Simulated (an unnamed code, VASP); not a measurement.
# Cross-check of LaOF (P4/nmm) between VASP and the unnamed code, part 2 of 2

One calculation is typed for both programs; each brings its own data sets. How far apart do they land? The cell is taken from a series of runs on this material, whose earlier steps may have relaxed, scaled, displaced or heated it; both programs get it as it stands.

VASP 6.6.1 and the unnamed code.

So far: Starting point; VASP: single point, HSE06.

## Step 3: unnamed code: single point, HSE06

Level of this step: the unnamed code beside VASP: Kohn-Sham DFT, plane waves, HSE06 (unnamed code).

The unnamed code runs on its PAW soft_1 files.

The same cell, functional, mesh and smearing now go to the unnamed code.

input.yaml reads:

```yaml
crystal:
  lattice:
    - [4.0404962749, 0.0, 0.0]
    - [0.0, 4.0404962749, 0.0]
    - [0.0, 0.0, 5.7781516595]
  atoms:
    - { symbol: La, position: [0.5, 0.0, 0.7161007861] }
    - { symbol: La, position: [0.0, 0.5, 0.2838992139] }
    - { symbol: O, position: [0.0, 0.0, 0.5] }
    - { symbol: O, position: [0.5, 0.5, 0.5] }
    - { symbol: F, position: [0.5, 0.5, 0.0] }
    - { symbol: F, position: [0.0, 0.0, 0.0] }
basis:
  ecutwfc: 420
  xc_grid: 2
hamiltonian:
  xc: hse06
  pseudopotentials: { kind: paw, paw: { folder: soft_1 } }
kpoints:
  mp_grid: { grid: [5, 5, 4] }
scf:
  occupations: { method: fermi_dirac, width: 0.01 }
  max_iter: 150
output:
  forces: true
  stress: true
checkpoint:
  write: "../hse06.run"
  compress: false
  write_wavefunctions: false
  write_every: 100000
```

The run is started by

```bash
> dft run input.yaml --threads 4 --pin off --max-ram 15073MiB --backend cpu --events-out ev --progress --plain --runs-dir out
```

Numbers of over 12 decimals in the logs are rounded to 6 here.

Log:

```text
Warning: output.stress: scf.convergence.dr2_threshold = 1e-7 eV (the SCF's general default) is looser than the 6e-10 eV advised for a printed stress (1e-10 eV for each atom of the cell: 6). What an SCF threshold leaves in a stress goes as its square root, and in the free energy as the threshold itself, and one threshold admits the most on a small cell: [figures from the program's tests cut] Set scf.convergence.dr2_threshold to 6e-10 eV or tighter. The threshold is an SCF's pass mark: one that does not reach it within its budget of iterations ends unconverged, or closes short of it on a stop that the run arms, and scf.convergence.dr2_threshold's page says what that costs each kind of run
Warning: output.stress: scf.exx.energy_threshold = 1e-6 eV is looser than the 6e-8 eV advised for a stress under a hybrid functional (1e-8 eV for each atom of the cell: 6). Every SCF of the exchange loop can meet its threshold on dr2 while the loop round them stops early: no threshold on dr2 bounds what that leaves in the stress. Set scf.exx.energy_threshold to 6e-8 eV or tighter. The threshold is the loop's pass mark: a loop that does not reach it within its budget of cycles ends unconverged, and scf.exx.energy_threshold's page has the law
Engine: dft, aarch64-unknown-linux-gnu
Pseudopotentials: kind: paw
Pseudopotential: La, paw, valence charge 11, recommended cutoff 420 eV (normal), soft_1/La.paw
Pseudopotential: O, paw, valence charge 6, recommended cutoff 420 eV (normal), soft_1/O.paw
Pseudopotential: F, paw, valence charge 7, recommended cutoff 420 eV (normal), soft_1/F.paw
Functional definition: HSE06
  parameter a = 0.25
  parameter omega = 0.11/bohr
  exchange = pbe_x - a*pbe_x_sr(omega) + a*exact_x_sr(omega)
  correlation = pbe_c
Crystal: 6 atoms, lattice volume = 94.332 Å³
Basis set: ecut = 420 eV, 1875 PW (Γ), exchange–correlation on 60×60×80 points (8 copies of the dense FFT grid, shifted against one another)
Bands: 30, of which v1, the nominal top of the filled ones, is band 24 counted from 1 (23 counted from 0)
Symmetry: 16 space group operations
Space group: P4/nmm (ITA 129), of the structure as read, at distance tolerance 4.6e-5 Å
k-points: 18 of 100
Non-local potential: La, projectors of the file, l = 0: 3, l = 1: 2, l = 2: 2, l = 3: 3
Non-local potential: O, projectors of the file, l = 0: 2, l = 1: 2, l = 2: 1
Non-local potential: F, projectors of the file, l = 0: 2, l = 1: 2, l = 2: 1
PAW form: soft (Blöchl's): semilocal exchange-correlation on the pseudo side does not see the compensation charge
PAW frozen core: La, regenerated for the run's functional, and the local potential with it (the file was generated under x = pbe(κ = 0.804, μ = 0.219515), c = pbe(β = 0.066725))
PAW frozen core: O, regenerated for the run's functional, and the local potential with it (the file was generated under x = pbe(κ = 0.804, μ = 0.219515), c = pbe(β = 0.066725))
PAW frozen core: F, regenerated for the run's functional, and the local potential with it (the file was generated under x = pbe(κ = 0.804, μ = 0.219515), c = pbe(β = 0.066725))
PAW one-centre angular grid: La, 590 points (default); XC on 64 Gauss nodes
PAW one-centre angular grid: O, 110 points (default); XC on 96 Gauss nodes
PAW one-centre angular grid: F, 110 points (default); XC on 64 Gauss nodes
Initial density: superposition of atomic densities (chi_scale 0.1, normalization cell, long waves kept (reshape's long-wave potential 0.12 eV rms))
Initial wavefunctions: pseudopotential atomic-orbital guess
Functional: x = pbe(κ = 0.804, μ = 0.219515), c = pbe(β = 0.066725), warm-up for x = pbe(κ = 0.804, μ = 0.219515) + 0.25 (exact − pbe) at short range (hse, ω = 0.207870 Å⁻¹), c = pbe(β = 0.066725); HSE06 as pw.x's `hse` composes it (authors' and Libxc's form: `xc: wpbeh`)
SCF iter   1: F=—  HF=-15278.721652 eV  |F-HF|=—  |Δ(HF+E_count)|=         —  Δρ=3.93e-1  dr2=2.13e2  ethr=1.00e-1  ⟨swp⟩=3.0  Hψ=1524  notcnv=0
preconditioner: auto → Kerker (q_TF=auto, 2.438 Å⁻¹)  [metal: Δε(μ)=0.003 eV  Ē_g=10.797 eV  σ=0.010 eV  W_gap=0.06  n_scr=20 (ndim 8)  ℏωp=25.4 eV  f_vac=0.000  D(μ)=26.94/eV (n_scr^D=592)]
SCF iter   2: F=—  HF=-15268.809542 eV  |F-HF|=—  |Δ(HF+E_count)|=    9.91e0  Δρ=1.54e-1  dr2=4.14e1  ethr=1.00e-1  ⟨swp⟩=4.8  Hψ=1227  notcnv=0
preconditioner: auto → none  [insulator: Δε(μ)=0.543 eV  Ē_g=10.675 eV  σ=0.010 eV  W_gap=1.00  n_scr=20 (ndim 8)  ℏωp=25.4 eV  f_vac=0.000  D(μ)=0.00/eV (n_scr^D=0)]
[...]
Initial density: handed on by an earlier stage of this run
Initial wavefunctions: those handed on with the density
Functional: x = pbe(κ = 0.804, μ = 0.219515) + 0.25 (exact − pbe) at short range (hse, ω = 0.207870 Å⁻¹), c = pbe(β = 0.066725); HSE06 as pw.x's `hse` composes it (authors' and Libxc's form: `xc: wpbeh`)
Exchange kernel: α = 0.2500, screened, ω = 0.2079 Å⁻¹, Wigner–Seitz truncation, v(0) = 1045.8888 eV·Å³, q-mesh 5×5×4, nearest image of the exchange supercell L = 20.20 Å, pair-density grid 20×20×27, without the augmentation charges, whose exchange is taken in its separable form by FFT convolution over the k-point mesh (sized by the pseudopotential files, 30×30×40 at the most), smooth part of the exact exchange by density-matrix convolution
Frozen-core exchange: fock
[...]
greatest PAW one-centre occupation: 0.977 electrons in one spin orbital (limit 2), on the La atom at site 1 (counted from 0), in its partial waves of l = 0
hybrid outer 1: dexx = +3.514e-2 eV, tail = 2.01e-4 eV
Exchange kernel: α = 0.2500, screened, ω = 0.2079 Å⁻¹, Wigner–Seitz truncation, v(0) = 1045.8888 eV·Å³, q-mesh 5×5×4, nearest image of the exchange supercell L = 20.20 Å, pair-density grid 20×20×27, without the augmentation charges, whose exchange is taken in its separable form by FFT convolution over the k-point mesh (sized by the pseudopotential files, 30×30×40 at the most), smooth part of the exact exchange by density-matrix convolution
Frozen-core exchange: fock
[...]
preconditioner: auto → none  [insulator: Δε(μ)=6.472 eV  Ē_g=16.831 eV  σ=0.010 eV  W_gap=1.00  n_scr=20 (ndim 8)  ℏωp=25.4 eV  f_vac=0.082  D(μ)=0.00/eV (n_scr^D=0)]
SCF iter   2: F=—  HF=-15273.305953 eV  |F-HF|=—  |Δ(HF+E_count)|=   6.60e-6  Δρ=4.71e-5  dr2=2.68e-6  ethr=9.45e-8  ⟨swp⟩=5.0  Hψ=1623  notcnv=0
SCF iter   3: F=—  HF=-15273.305953 eV  |F-HF|=—  |Δ(HF+E_count)|=   5.99e-7  Δρ=4.02e-5  dr2=2.92e-6  ethr=4.04e-9  ⟨swp⟩=5.0  Hψ=2012  notcnv=0
SCF iter   4: F=—  HF=-15273.305952 eV  |F-HF|=—  |Δ(HF+E_count)|=   8.56e-7  Δρ=8.18e-6  dr2=4.89e-7  ethr=4.04e-9  ⟨swp⟩=4.0  Hψ=1287  notcnv=0
SCF iter   5: F=—  HF=-15273.305958 eV  |F-HF|=—  |Δ(HF+E_count)|=   5.79e-6  Δρ=2.22e-5  dr2=4.81e-7  ethr=1.69e-10  ⟨swp⟩=8.4  Hψ=2765  notcnv=0  defer=73
SCF iter   6: F=—  HF=-15273.305958 eV  |F-HF|=—  |Δ(HF+E_count)|=   1.61e-7  Δρ=3.28e-6  dr2=1.56e-8  ethr=1.69e-10  ⟨swp⟩=6.7  Hψ=2190  notcnv=0  defer=44
SCF iter   7: F=—  HF=-15273.305958 eV  |F-HF|=—  |Δ(HF+E_count)|=   3.66e-9  Δρ=3.07e-7  dr2=1.94e-8  ethr=2.50e-11  ⟨swp⟩=5.1  Hψ=1602  notcnv=0  defer=44
SCF iter   8: F=—  HF=-15273.305958 eV  |F-HF|=—  |Δ(HF+E_count)|=   1.56e-7  Δρ=4.60e-6  dr2=2.03e-8  ethr=1.00e-12  ⟨swp⟩=13.1  Hψ=2988  notcnv=0
SCF iter   9: F=-15273.305958 eV  HF=-15273.305958 eV  |F-HF|=2.44e-10  |Δ(HF+E_count)|=   6.44e-9  Δρ=5.15e-7  dr2=8.06e-10  ethr=1.00e-12  ⟨swp⟩=6.0  Hψ=2130  notcnv=0
SCF 3 converged in 9 iterations: F = -15273.305958 eV  dr2 = 8.06e-10
  Residual-converged pass: ⟨swp⟩=2.8  Hψ=986  notcnv=0  max |occ|·‖R‖ = 7.6e-7 eV (tolerance 7.7e-7 eV)  dr2=8.05e-10  dr2_onsite=1.21e-11  max |Δocc| = 0.0e0
hybrid outer 2: dexx = +6.185e-6 eV, tail = 5.99e-8 eV, Δε = 6.54e-3 eV (about 1.53e-4 eV left of the loop's levels), ΔF = 2.70e-2 eV/Å (tail 7.21e-3)
Exchange kernel: α = 0.2500, screened, ω = 0.2079 Å⁻¹, Wigner–Seitz truncation, v(0) = 1045.8888 eV·Å³, q-mesh 5×5×4, nearest image of the exchange supercell L = 20.20 Å, pair-density grid 20×20×27, without the augmentation charges, whose exchange is taken in its separable form by FFT convolution over the k-point mesh (sized by the pseudopotential files, 30×30×40 at the most), smooth part of the exact exchange by density-matrix convolution
Frozen-core exchange: fock
SCF iter   1: F=—  HF=-15273.305958 eV  |F-HF|=—  |Δ(HF+E_count)|=         —  Δρ=1.33e-6  dr2=7.94e-10  ethr=6.24e-10  ⟨swp⟩=17.9  Hψ=2293  notcnv=16
preconditioner: auto → none  [insulator: Δε(μ)=6.475 eV  Ē_g=16.821 eV  σ=0.010 eV  W_gap=1.00  n_scr=20 (ndim 8)  ℏωp=25.4 eV  f_vac=0.082  D(μ)=0.00/eV (n_scr^D=0)]
SCF iter   2: F=-15273.305958 eV  HF=-15273.305958 eV  |F-HF|=5.46e-12  |Δ(HF+E_count)|=  5.51e-10  Δρ=4.02e-7  dr2=1.24e-10  ethr=1.50e-12  ⟨swp⟩=5.1  Hψ=1746  notcnv=0
SCF 4 converged in 2 iterations: F = -15273.305958 eV  dr2 = 1.24e-10
  Residual-converged pass: ⟨swp⟩=2.9  Hψ=1201  notcnv=0  max |occ|·‖R‖ = 7.1e-7 eV (tolerance 7.4e-7 eV)  dr2=1.22e-10  dr2_onsite=2.39e-11  max |Δocc| = 0.0e0
hybrid outer 3: dexx = +4.665e-10 eV, tail = 3.00e-10 eV, Δε = 7.61e-5 eV (about 1.07e-5 eV left of the loop's levels), ΔF = 1.48e-5 eV/Å (tail 2.03e-4)
hybrid SCF converged: 3 outer / 20 inner (+8 warm-up), last move |dexx| = 4.67e-10 eV, tail = 3.00e-10 eV
Stability not checked: this state was not tested for a lower state beside it, because the functional holds exact exchange (a hybrid, or Hartree-Fock), whose exchange loop this test does not read (fock_operator; see scf.lower_state_search)
Free energy (F): -15273.305958 eV
Frozen-core exchange: fock
Harris-Foulkes:  -15273.305958 eV  (|F-HF|=5.46e-12)
Internal energy: -15273.305958 eV  (E = F + TS)
E sigma→0 (E₀):  -15273.305958 eV
Fermi energy:    10.574972 eV
--- Per-component energies (eV) ---
  E_band       = -167.304386
  E_kinetic    = 1116.871984
  E_local      = -2410.245089  (includes V_loc(G=0)·N_el)
  E_nonlocal   = 444.918048
  E_hartree    = 914.045119
  E_xc         = -473.428786
  E_vxc        = -540.491685  (∫ρ·V_xc dr)
  E_exx        = -137.022040  (= α·E_x^exact, valence–valence)
  E_paw        = -11554.859407  (= ΣΔE_a)
  E_vpaw       = -332.406739  (= ΣTr[D̂ρ^β])
  E_aug_tail   = 0.002892  (compensation charges beyond the density's cutoff)
  E_ewald      = -3173.136969
  E_core_change = -0.451711  (= ΣΔE_core)
  E_smearing   = -0.000000  (= −TS)
  E_closure    = 0.000001  (closes the sum)
  Σ components = -15273.305958   (vs F -15273.305958, Δ=0.00e0)
--- Forces (eV/Å), atoms counted from 1 ---
  atom   1  La     0.00000000     0.00000000    -0.12357656
  atom   2  La     0.00000000     0.00000000     0.12357656
  atom   3  O      0.00000000     0.00000000     0.00000000
  atom   4  O      0.00000000     0.00000000    -0.00000000
  atom   5  F      0.00000000     0.00000000     0.00000000
  atom   6  F      0.00000000     0.00000000     0.00000000
  max |Σ_I F_I| component: 1.39e-17 eV/Å
--- Stress (GPa, compression-positive) ---
        2.692378       0.000000       0.000000
        0.000000       2.692378       0.000000
        0.000000       0.000000       2.625896
  P = ⅓ Tr σ = 2.6702 GPa (26.702 kbar)
--- Band table (eV; the first three rows and the last of 18) ---
  k-point 0: bands = [... 20 lower, 5.8106, 5.9958, 7.0043, 7.0043, 14.0362]
  k-point 1: bands = [... 20 lower, 5.7623, 5.7623, 7.0796, 7.0796, 14.1085]
  k-point 2: bands = [... 20 lower, 5.7262, 5.7262, 7.1453, 7.1453, 14.2432]
  k-point 17: bands = [... 20 lower, 6.4449, 6.6716, 6.8315, 7.2348, 13.8328]
  guard bands above this table: 5 of the run's 30 bands. The solve was not asked for them (output.publish_guard_bands: true or output.eigenvalues: true publishes all)
```

Run time: 42 s. Hardware: 4 threads of Arm Neoverse V1, shared host; peak memory 2.3 GiB.

The run ends at a pressure of 2.67 GPa, with forces up to 0.12 eV/Å.

## Step 4: Side by side

Known differences besides the potentials themselves: exact exchange at q = 0 is treated differently, which shows on coarse meshes; VASP keeps PBE cores, the unnamed code makes them for the functional; the cutoff is 420 eV in the unnamed code and 520 eV in VASP; VASP takes a coarser grid for exact exchange (PRECFOCK = Fast). Total energies have different zeros and are not compared.

Both answers:

| quantity | unnamed code | VASP | difference |
| --- | --- | --- | --- |
| pressure (GPa) | 2.67 | 2.37 | +0.30 |
| gap on the k mesh (eV) | 6.475 | 6.478 | -0.003 |

Forces (eV/Å; atoms numbered as in POSCAR):

| atom | unnamed code x, y, z | VASP x, y, z |
| --- | --- | --- |
| La1 | 0.000, 0.000, -0.124 | 0.000, 0.000, -0.140 |
| La2 | 0.000, 0.000, 0.124 | 0.000, 0.000, 0.140 |
| O3 | 0.000, 0.000, 0.000 | 0.000, 0.000, 0.000 |
| O4 | 0.000, 0.000, 0.000 | 0.000, 0.000, 0.000 |
| F5 | 0.000, 0.000, 0.000 | 0.000, 0.000, 0.000 |
| F6 | 0.000, 0.000, 0.000 | 0.000, 0.000, 0.000 |

The forces differ by 5.5 meV/Å r.m.s., which is 11.7 % of the r.m.s. force of 0.047 eV/Å (both taken over all components). A gap on the mesh is an upper bound, since the band edges may lie between its points.

## Step 5: What came out

| Quantity | Value |
| --- | --- |
| r.m.s. force difference (single point, HSE06) | 5.5 meV/Å |

**Reading.** The r.m.s. force difference is 5.5 meV/Å (single point, HSE06), within the 12 meV/Å picked in this series as the mark of a large difference. How closely two codes agree says nothing of how well the functional describes the real material.

[Lines on the potential files, build, host, timing and source positions are cut from VASP's logs without a mark.]

[Logs are printed without paths, hosts, clocks, repeated set-up lines and the standing remarks that a program may print on its own settings, such as how far it seeks lower states.]

[Hosts, paths, dates, database ids (printed as entryN), source tags and the programs' standing remarks are cut or masked in the printed files.]

[VASP runs that did not converge can be left out without a line of their own.]
